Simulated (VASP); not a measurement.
# CdBr2 (R-3m) in VASP: further runs, part 2 of 2

VASP 6.6.1.

### 3 Single point, PBEsol (strain +0.000 along x and y, +0.015 along z)

INCAR reads:

```
SYSTEM = CdBr2
  PREC = Accurate
  ENCUT = 520
  EDIFF = 1E-7
  ISMEAR = 0
  SIGMA = 0.05
  LREAL = .FALSE.
  LASPH = .TRUE.
  NELM = 60
  ALGO = Normal
  ISIF = 2
  LWAVE = .FALSE.
  LCHARG = .FALSE.
  GGA = PS
  NBANDS = 20
```

KPOINTS reads:

```
regular mesh
0
G
  6 6 6
  0 0 0
```

POSCAR reads:

```
CdBr2
1.0
    1.9749999253      1.1402667385      6.3166799500
   -1.9749999253      1.1402667385      6.3166799500
    0.0000000000     -2.2805334771      6.3166799500
Cd Br
1 2
Direct
    0.0000000000      0.0000000000      0.0000000000
    0.2500000000      0.2500000000      0.2500000000
    0.7500000000      0.7500000000      0.7500000000
```

Potentials or basis: VASP PAW PBE potentials, release 64 (Cd, Br).

Launch:

```sh
$ cat potpaw_PBE.64/Cd/POTCAR potpaw_PBE.64/Br/POTCAR > POTCAR
$ mpirun -np 1 vasp_std > vasp.out
```

OUTCAR:

```text
SYSTEM = CdBr2
   PREC = Accurate
   ENCUT = 520
   EDIFF = 1E-7
   ISMEAR = 0
   LREAL = .FALSE.
   LASPH = .TRUE.
   NELM = 60
   ISIF = 2
   GGA = PS

 ion  position               nearest neighbor table
   1  0.000  0.000  0.000-   3 2.77   3 2.77   2 2.77   2 2.77   3 2.77   2 2.77
   2  0.250  0.250  0.250-   1 2.77   1 2.77   1 2.77
   3  0.750  0.750  0.750-   1 2.77   1 2.77   1 2.77

  LATTYP: Found a trigonal (rhomboedric) cell.
 ALAT       =     6.7157485458
 COS(alpha) =     0.8270281982

  Lattice vectors:

 A1 = (   1.9749999253,   1.1402667385,   6.3166799500)
 A2 = (  -1.9749999253,   1.1402667385,   6.3166799500)
 A3 = (   0.0000000000,  -2.2805334771,   6.3166799500)

Analysis of symmetry for initial positions (statically):
=====================================================================
 Subroutine PRICEL returns:
 Original cell was already a primitive cell.

 Routine SETGRP: Setting up the symmetry group for a
 trigonal (rhombohedral) supercell.

 Subroutine GETGRP returns: Found 12 space group operations
 (whereof 12 operations were pure point group operations)
 out of a pool of 12 trial point group operations.

The static configuration has the point symmetry D_3d.
[... 163 lines left out ...]

 E-fermi :   0.1441     XC(G=0):  -8.9853

 val. band max:       -0.1512912417   @ k =  -0.1667   0.1667   0.0000
 cond. band min:       2.5688138696   @ k =   0.0000   0.0000   0.0000
 fundamental gap:      2.7201051113
 Fermi energy:         0.1440976210

 k-point     1 :       0.0000    0.0000    0.0000
  band No.  band energies     occupation
      1     -14.0714      2.00000
      2     -13.4506      2.00000
      3      -7.1408      2.00000
      4      -7.1408      2.00000
      5      -7.0170      2.00000
      6      -6.8256      2.00000
[... 541 lines left out ...]
     19       9.9830      0.00000
     20      11.1820      0.00000

 [... further k-points ...]

------------------------ aborting loop because EDIFF is reached ----------------------------------------

  FORCE on cell =-STRESS in cart. coord.  units (eV):
  Direction    XX          YY          ZZ          XY          YZ          ZX
  --------------------------------------------------------------------------------------
  -------------------------------------------------------------------------------------
  Total        0.1803236      0.1803236      0.0161728     -0.0000000     -0.0000000      0.0000000
  in kB        3.3849278      3.3849278      0.3035870     -0.0000000     -0.0000000      0.0000000
  external PRESSURE =       2.3578142 kB  Pullay stress =       0.0000000 kB

 VOLUME and BASIS-vectors are now :
 -----------------------------------------------------------------------------
  energy-cutoff  :      520.00
  volume of cell :       85.35
      direct lattice vectors                 reciprocal lattice vectors
     1.974999925  1.140266739  6.316679950     0.253164567  0.146164631  0.052770338
    -1.974999925  1.140266739  6.316679950    -0.253164567  0.146164631  0.052770338
     0.000000000 -2.280533477  6.316679950     0.000000000 -0.292329261  0.052770338

 POSITION                                       TOTAL-FORCE (eV/Angst)
 -----------------------------------------------------------------------------------
      0.00000      0.00000      0.00000         0.000000     -0.000000     -0.000000
      0.00000     -0.00000      4.73751         0.000000     -0.000000      0.090316
      0.00000     -0.00000     14.21253         0.000000      0.000000     -0.090316
 -----------------------------------------------------------------------------------
    total drift:                               -0.000000     -0.000000     -0.000000

  FREE ENERGIE OF THE ION-ELECTRON SYSTEM (eV)
  ---------------------------------------------------
  free  energy   TOTEN  =        -7.4425128779 eV

  energy  without entropy=       -7.4425128779  energy(sigma->0) =       -7.44251288
```

OSZICAR:

```text
N       E                     dE             d eps       ncg     rms          rms(c)
DAV:   1     0.176095243456E+03    0.17610E+03   -0.12330E+04  1280   0.115E+03
DAV:   2     0.312926926112E+01   -0.17297E+03   -0.16697E+03  1504   0.267E+02
DAV:   3    -0.779736280354E+01   -0.10927E+02   -0.10891E+02  1536   0.688E+01
DAV:   4    -0.788444228524E+01   -0.87079E-01   -0.87062E-01  1432   0.638E+00
DAV:   5    -0.788500698444E+01   -0.56470E-03   -0.56469E-03  1564   0.504E-01    0.734E+00
DAV:   6    -0.747649124170E+01    0.40852E+00   -0.72738E-01  1324   0.104E+01    0.596E+00
DAV:   7    -0.744493311028E+01    0.31558E-01   -0.24736E-01  1408   0.335E+00    0.253E+00
DAV:   8    -0.744307428451E+01    0.18588E-02   -0.40478E-02  1348   0.228E+00    0.329E-01
DAV:   9    -0.744247875401E+01    0.59553E-03   -0.40734E-03  1424   0.793E-01    0.135E-01
DAV:  10    -0.744250345261E+01   -0.24699E-04   -0.38752E-04  1412   0.171E-01    0.654E-02
DAV:  11    -0.744251034554E+01   -0.68929E-05   -0.15395E-05  1448   0.279E-02    0.179E-02
DAV:  12    -0.744251285578E+01   -0.25102E-05   -0.34673E-06  1384   0.137E-02    0.329E-03
DAV:  13    -0.744251287792E+01   -0.22142E-07   -0.42769E-07  1492   0.616E-03
   1 F= -.74425129E+01 E0= -.74425129E+01  d E =-.555261E-18
```

It took 92 s on 1 thread of AMD EPYC 7R13 (Zen 3), shared host; peak memory 0.33 GiB.

What came out:

```
Free energy            : -7.4425 eV
Pressure               : 0.2 GPa
Largest force          : 0.090 eV/Å
Band gap on the k mesh : 2.72 eV (least direct gap 2.86 eV)
```

Forces in eV/Å, atoms in the order of the input:
```
Cd   0.000  0.000  0.000
Br   0.000  0.000  0.090
Br   0.000  0.000 -0.090
```

Stress tensor (GPa, compression positive):
```
0.34 0.00 0.00
0.00 0.34 0.00
0.00 0.00 0.03
```

Caveat: the cell differs from its parent crystal (strain +0.000 along x and y, +0.015 along z); the PAW data sets were made with another functional, which shifts forces and pressure a little. A k mesh can miss the band edges.

### 4 Single point, PBEsol (strain +0.015 along x and y, -0.015 along z)

INCAR reads:

```
PREC = Accurate ; ENCUT = 520
EDIFF = 1E-6 ; ISMEAR = 0
SIGMA = 0.05 ; LREAL = F
LASPH = T ; NELM = 60
ALGO = Normal ; ISIF = 2
LWAVE = F ; LCHARG = F
GGA = PS ; NBANDS = 20
```

KPOINTS reads:

```
regular mesh
0
Gamma
  6 6 6
```

POSCAR reads:

```
CdBr2
1.0
    2.0046249242      1.1573707396      6.1299800500
   -2.0046249242      1.1573707396      6.1299800500
    0.0000000000     -2.3147414792      6.1299800500
Cd Br
1 2
Direct
    0.0000000000      0.0000000000      0.0000000000
    0.2500000000      0.2500000000      0.2500000000
    0.7500000000      0.7500000000      0.7500000000
```

Potentials or basis: VASP PAW PBE potentials, release 64 (Cd, Br).

Launch:

```sh
$ cat potpaw_PBE.64/Cd/POTCAR potpaw_PBE.64/Br/POTCAR > POTCAR
$ mpirun -np 1 vasp_std > vasp.out
```

OUTCAR:

```text
PREC = Accurate
   ENCUT = 520
   EDIFF = 1E-6
   ISMEAR = 0
   LREAL = F
   LASPH = T
   NELM = 60
   ISIF = 2
   GGA = PS

 ion  position               nearest neighbor table
   1  0.000  0.000  0.000-   3 2.78   2 2.78   3 2.78   3 2.78   2 2.78   2 2.78
   2  0.250  0.250  0.250-   1 2.78   1 2.78   1 2.78
   3  0.750  0.750  0.750-   1 2.78   1 2.78   1 2.78

  LATTYP: Found a trigonal (rhomboedric) cell.
 ALAT       =     6.5524562974
 COS(alpha) =     0.8128076997

  Lattice vectors:

 A1 = (   2.0046249242,   1.1573707396,   6.1299800500)
 A2 = (  -2.0046249242,   1.1573707396,   6.1299800500)
 A3 = (   0.0000000000,  -2.3147414792,   6.1299800500)

Analysis of symmetry for initial positions (statically):
=====================================================================
 Subroutine PRICEL returns:
 Original cell was already a primitive cell.

 Routine SETGRP: Setting up the symmetry group for a
 trigonal (rhombohedral) supercell.

 Subroutine GETGRP returns: Found 12 space group operations
[... 164 lines left out ...]
  free energy    TOTEN  =        -7.43805389 eV

  energy without entropy =       -7.43805389  energy(sigma->0) =       -7.43805389

 E-fermi :   0.1277     XC(G=0):  -8.9916

 val. band max:       -0.0899717157   @ k =  -0.1667   0.1667   0.0000
 cond. band min:       2.5017984565   @ k =   0.0000   0.0000   0.0000
 fundamental gap:      2.5917701722
 Fermi energy:         0.1276744285

 k-point     1 :       0.0000    0.0000    0.0000
  band No.  band energies     occupation
      1     -14.0595      2.00000
      2     -13.3779      2.00000
      3      -7.1442      2.00000
      4      -7.1442      2.00000
      5      -7.0046      2.00000
      6      -6.8202      2.00000
[... 541 lines left out ...]
     19       9.8388      0.00000
     20      11.2431      0.00000

 [... further k-points ...]

------------------------ aborting loop because EDIFF is reached ----------------------------------------

  FORCE on cell =-STRESS in cart. coord.  units (eV):
  Direction    XX          YY          ZZ          XY          YZ          ZX
  --------------------------------------------------------------------------------------
  -------------------------------------------------------------------------------------
  Total       -0.0793747     -0.0793747      0.3702914     -0.0000000      0.0000000      0.0000000
  in kB       -1.4903102     -1.4903102      6.9524565     -0.0000000      0.0000000      0.0000000
  external PRESSURE =       1.3239454 kB  Pullay stress =       0.0000000 kB

 VOLUME and BASIS-vectors are now :
 -----------------------------------------------------------------------------
  energy-cutoff  :      520.00
  volume of cell :       85.33
      direct lattice vectors                 reciprocal lattice vectors
     2.004624924  1.157370740  6.129980050     0.249423218  0.144004562  0.054377556
    -2.004624924  1.157370740  6.129980050    -0.249423218  0.144004562  0.054377556
     0.000000000 -2.314741479  6.129980050     0.000000000 -0.288009124  0.054377556

 POSITION                                       TOTAL-FORCE (eV/Angst)
 -----------------------------------------------------------------------------------
      0.00000      0.00000      0.00000         0.000000     -0.000000     -0.000000
      0.00000      0.00000      4.59749         0.000000     -0.000000      0.019299
      0.00000      0.00000     13.79246         0.000000      0.000000     -0.019299
 -----------------------------------------------------------------------------------
    total drift:                               -0.000000     -0.000000     -0.000000

  FREE ENERGIE OF THE ION-ELECTRON SYSTEM (eV)
  ---------------------------------------------------
  free  energy   TOTEN  =        -7.4380538857 eV

  energy  without entropy=       -7.4380538857  energy(sigma->0) =       -7.43805389
```

It took 90 s on 1 thread of AMD EPYC 7R13 (Zen 3), shared host; peak memory 0.32 GiB.

What came out:

```yaml
Free_energy: -7.4381 eV
Pressure: 0.1 GPa
Largest_force: 0.019 eV/Å
Band_gap_on_the_k_mesh: 2.59 eV (least direct gap 2.73 eV)
```

Forces on the atoms (eV/Å):
```
Cd   0.000  0.000  0.000
Br   0.000  0.000  0.019
Br   0.000  0.000 -0.019
```

Stress tensor (GPa, compression positive):
```
-0.15  0.00  0.00
 0.00 -0.15  0.00
 0.00  0.00  0.70
```

Levels at points of the mesh, in eV from the valence-band top:
```csv
k point,band 11,band 12,band 13,band 14,band 15,band 16
"(0.00, 0.00, 0.00)",-0.29,-0.29,-0.14,2.59,5.03,7.67
"(0.50, 0.00, 0.00)",-1.49,-0.90,-0.48,3.98,6.27,8.16
"(0.50, 0.50, 0.00)",-1.28,-0.14,-0.03,3.26,5.47,7.49
"(0.50, 0.50, 0.50)",-0.73,-0.14,-0.14,3.97,5.11,7.96
```

Caveat: the cell differs from its parent crystal (strain +0.015 along x and y, -0.015 along z); the PAW data sets were made with another functional, which shifts forces and pressure a little. A k mesh can miss the band edges.

### 5 Single point, PBEsol (strain +0.000 along x and y, +0.030 along z)

INCAR reads:

```
SYSTEM = CdBr2
  PREC = Accurate
  ENCUT = 520
  EDIFF = 1E-6
  ISMEAR = 0
  SIGMA = 0.05
  LREAL = .FALSE.
  LASPH = .TRUE.
  NELM = 100
  ALGO = Normal
  ISIF = 2
  LWAVE = .FALSE.
  LCHARG = .FALSE.
  GGA = PS
  NBANDS = 20
```

KPOINTS reads:

```
Automatic mesh
0
G
  6 6 6
  0 0 0
```

POSCAR reads:

```
CdBr2
1.0
    1.9749999253      1.1402667385      6.4100299000
   -1.9749999253      1.1402667385      6.4100299000
    0.0000000000     -2.2805334771      6.4100299000
Cd Br
1 2
Direct
    0.0000000000      0.0000000000      0.0000000000
    0.2500000000      0.2500000000      0.2500000000
    0.7500000000      0.7500000000      0.7500000000
```

Launch:

```sh
$ cat potpaw_PBE.64/Cd/POTCAR potpaw_PBE.64/Br/POTCAR > POTCAR
$ mpirun -np 1 vasp_std > vasp.out
```

Wall time 1.7 min (1 thread of AMD EPYC 7R13 (Zen 3), shared host); peak memory 0.37 GiB.

It converged, with:

```
Free energy            : -7.4394 eV
Pressure               : -0.4 GPa
Largest force          : 0.208 eV/Å
Band gap on the k mesh : 2.69 eV (least direct gap 2.80 eV)
```

Forces on the atoms (eV/Å):
```
Cd   0.000  0.000  0.000
Br   0.000  0.000  0.208
Br   0.000  0.000 -0.208
```

Stress tensor (GPa, compression positive):
```
-0.16  0.00  0.00
 0.00 -0.16  0.00
 0.00  0.00 -0.82
```

Levels at points of the mesh, in eV from the valence-band top:
| k point | band 9 | band 10 | band 11 | band 12 | band 13 | band 14 | band 15 | band 16 | band 17 | band 18 |
| --- | --- | --- | --- | --- | --- | --- | --- | --- | --- | --- |
| (0.00, 0.00, 0.00) | -0.41 | -0.41 | -0.30 | -0.12 | -0.12 | 2.69 | 5.26 | 8.02 | 8.02 | 9.93 |
| (0.50, 0.00, 0.00) | -2.83 | -1.72 | -1.30 | -0.83 | -0.37 | 3.94 | 6.28 | 7.80 | 8.43 | 8.85 |
| (0.50, 0.50, 0.00) | -3.08 | -1.48 | -1.38 | -0.11 | -0.08 | 3.28 | 5.45 | 7.52 | 8.22 | 8.40 |
| (0.50, 0.50, 0.50) | -1.54 | -0.53 | -0.53 | 0.00 | 0.00 | 3.98 | 5.22 | 8.24 | 8.24 | 9.52 |

Caveat: the cell differs from its parent crystal (strain +0.000 along x and y, +0.030 along z); the PAW data sets were made with another functional, which shifts forces and pressure a little.

### 6 Single point, PBEsol (strain +0.030 along x and y, -0.030 along z)

INCAR reads:

```
SYSTEM = CdBr2
  PREC = Accurate
  ENCUT = 520
  EDIFF = 1E-6
  ISMEAR = 0
  SIGMA = 0.05
  LREAL = .FALSE.
  LASPH = .TRUE.
  NELM = 60
  ALGO = Normal
  ISIF = 2
  LWAVE = .FALSE.
  LCHARG = .TRUE.
  GGA = PS
  LELF = .TRUE.
  LVHAR = .TRUE.
  NBANDS = 20
```

KPOINTS is that of step 5.

POSCAR reads:

```
CdBr2
1.0
    2.0342499231      1.1744747407      6.0366301000
   -2.0342499231      1.1744747407      6.0366301000
    0.0000000000     -2.3489494814      6.0366301000
Cd Br
1 2
Direct
    0.0000000000      0.0000000000      0.0000000000
    0.2500000000      0.2500000000      0.2500000000
    0.7500000000      0.7500000000      0.7500000000
```

Potentials or basis: VASP PAW PBE potentials, release 64 (Cd, Br).

Launch:

```sh
$ cat potpaw_PBE.64/Cd/POTCAR potpaw_PBE.64/Br/POTCAR > POTCAR
$ mpirun -np 1 vasp_std > vasp.out
```

OUTCAR:

```text
SYSTEM = CdBr2
   PREC = Accurate
   ENCUT = 520
   EDIFF = 1E-6
   ISMEAR = 0
   LREAL = .FALSE.
   LASPH = .TRUE.
   NELM = 60
   ISIF = 2
   GGA = PS

 ion  position               nearest neighbor table
   1  0.000  0.000  0.000-   3 2.79   2 2.79   3 2.79   3 2.79   2 2.79   2 2.79
   2  0.250  0.250  0.250-   1 2.79   1 2.79   1 2.79
   3  0.750  0.750  0.750-   1 2.79   1 2.79   1 2.79

  LATTYP: Found a trigonal (rhomboedric) cell.
 ALAT       =     6.4775355368
 COS(alpha) =     0.8027490954

  Lattice vectors:

[... 742 lines left out ...]

  FORCE on cell =-STRESS in cart. coord.  units (eV):
  Direction    XX          YY          ZZ          XY          YZ          ZX
  --------------------------------------------------------------------------------------
  -------------------------------------------------------------------------------------
  Total       -0.5919276     -0.5919276      0.2726361      0.0000000      0.0000000      0.0000000
  in kB      -10.9593646    -10.9593646      5.0477775      0.0000000      0.0000000      0.0000000
  external PRESSURE =      -5.6236506 kB  Pullay stress =       0.0000000 kB

 VOLUME and BASIS-vectors are now :
 -----------------------------------------------------------------------------
  energy-cutoff  :      520.00
  volume of cell :       86.54
      direct lattice vectors                 reciprocal lattice vectors
     2.034249923  1.174474741  6.036630100     0.245790841  0.141907408  0.055218446
    -2.034249923  1.174474741  6.036630100    -0.245790841  0.141907408  0.055218446
     0.000000000 -2.348949481  6.036630100     0.000000000 -0.283814817  0.055218446

 POSITION                                       TOTAL-FORCE (eV/Angst)
 -----------------------------------------------------------------------------------
      0.00000      0.00000      0.00000         0.000000      0.000000      0.000000
      0.00000      0.00000      4.52747         0.000000     -0.000000      0.064533
      0.00000      0.00000     13.58242         0.000000      0.000000     -0.064533
 -----------------------------------------------------------------------------------
    total drift:                               -0.000000     -0.000000     -0.000000

  FREE ENERGIE OF THE ION-ELECTRON SYSTEM (eV)
  ---------------------------------------------------
  free  energy   TOTEN  =        -7.4232031081 eV

  energy  without entropy=       -7.4232031081  energy(sigma->0) =       -7.42320311
```

stdout:

```text
POSCAR found type information on POSCAR CdBr
 POSCAR found :  2 types and       3 ions
 scaLAPACK will be used
 -----------------------------------------------------------------------------
|                                                                             |
|                                                                             |
|     You enforced a specific xc type in the INCAR file but a different       |
|     I HOPE YOU KNOW WHAT YOU ARE DOING!                                     |
|                                                                             |
 -----------------------------------------------------------------------------

 LDA part: xc-table for (Slater+PW92), standard interpolation
 POSCAR, INCAR and KPOINTS ok, starting setup
 FFT: planning ... GRIDC
 FFT: planning ... GRID_SOFT
 FFT: planning ... GRID
 WAVECAR not read
 entering main loop
```

Run time: 72 s. Hardware: 1 thread of AMD EPYC 7R13 (Zen 3), shared host; peak memory 0.3 GiB.

Results:

```yaml
Free_energy: -7.4232 eV
Pressure: -0.6 GPa
Largest_force: 0.065 eV/Å
Band_gap_on_the_k_mesh: 2.45 eV (least direct gap 2.53 eV)
```

Forces in eV/Å, atoms in the order of the input:
```
Cd   0.000  0.000  0.000
Br   0.000  0.000  0.065
Br   0.000  0.000 -0.065
```

Stress tensor (GPa, compression positive):
```
-1.10  0.00  0.00
 0.00 -1.10  0.00
 0.00  0.00  0.50
```

Caveat: the cell differs from its parent crystal (strain +0.030 along x and y, -0.030 along z); the PAW data sets were made with another functional, which shifts forces and pressure a little. A k mesh can miss the band edges.

### 7 Summary

```csv
cell,gap on the mesh (eV),pressure (GPa),largest force (eV/Å)
"a = 6.465 Å, angles 36.1°, 3 atoms",2.59,0.8,0.10
"a = 6.716 Å, angles 34.2°, 3 atoms",2.72,0.2,0.09
"a = 6.552 Å, angles 35.6°, 3 atoms",2.59,0.1,0.02
"a = 6.804 Å, angles 33.8°, 3 atoms",2.69,-0.4,0.21
"a = 6.478 Å, angles 36.6°, 3 atoms",2.45,-0.6,0.06
```

Alike in all rows: task single point; level PBEsol; potentials or basis VASP PAW PBE potentials, release 64 (Cd, Br); no spin polarisation; k mesh 6 × 6 × 6; cutoff (eV) 520; smearing gaussian 0.05 eV.

Caveats: the PAW data sets were made with another functional, which shifts forces and pressure a little.

Absolute energies hang on the potentials; compare differences alone.
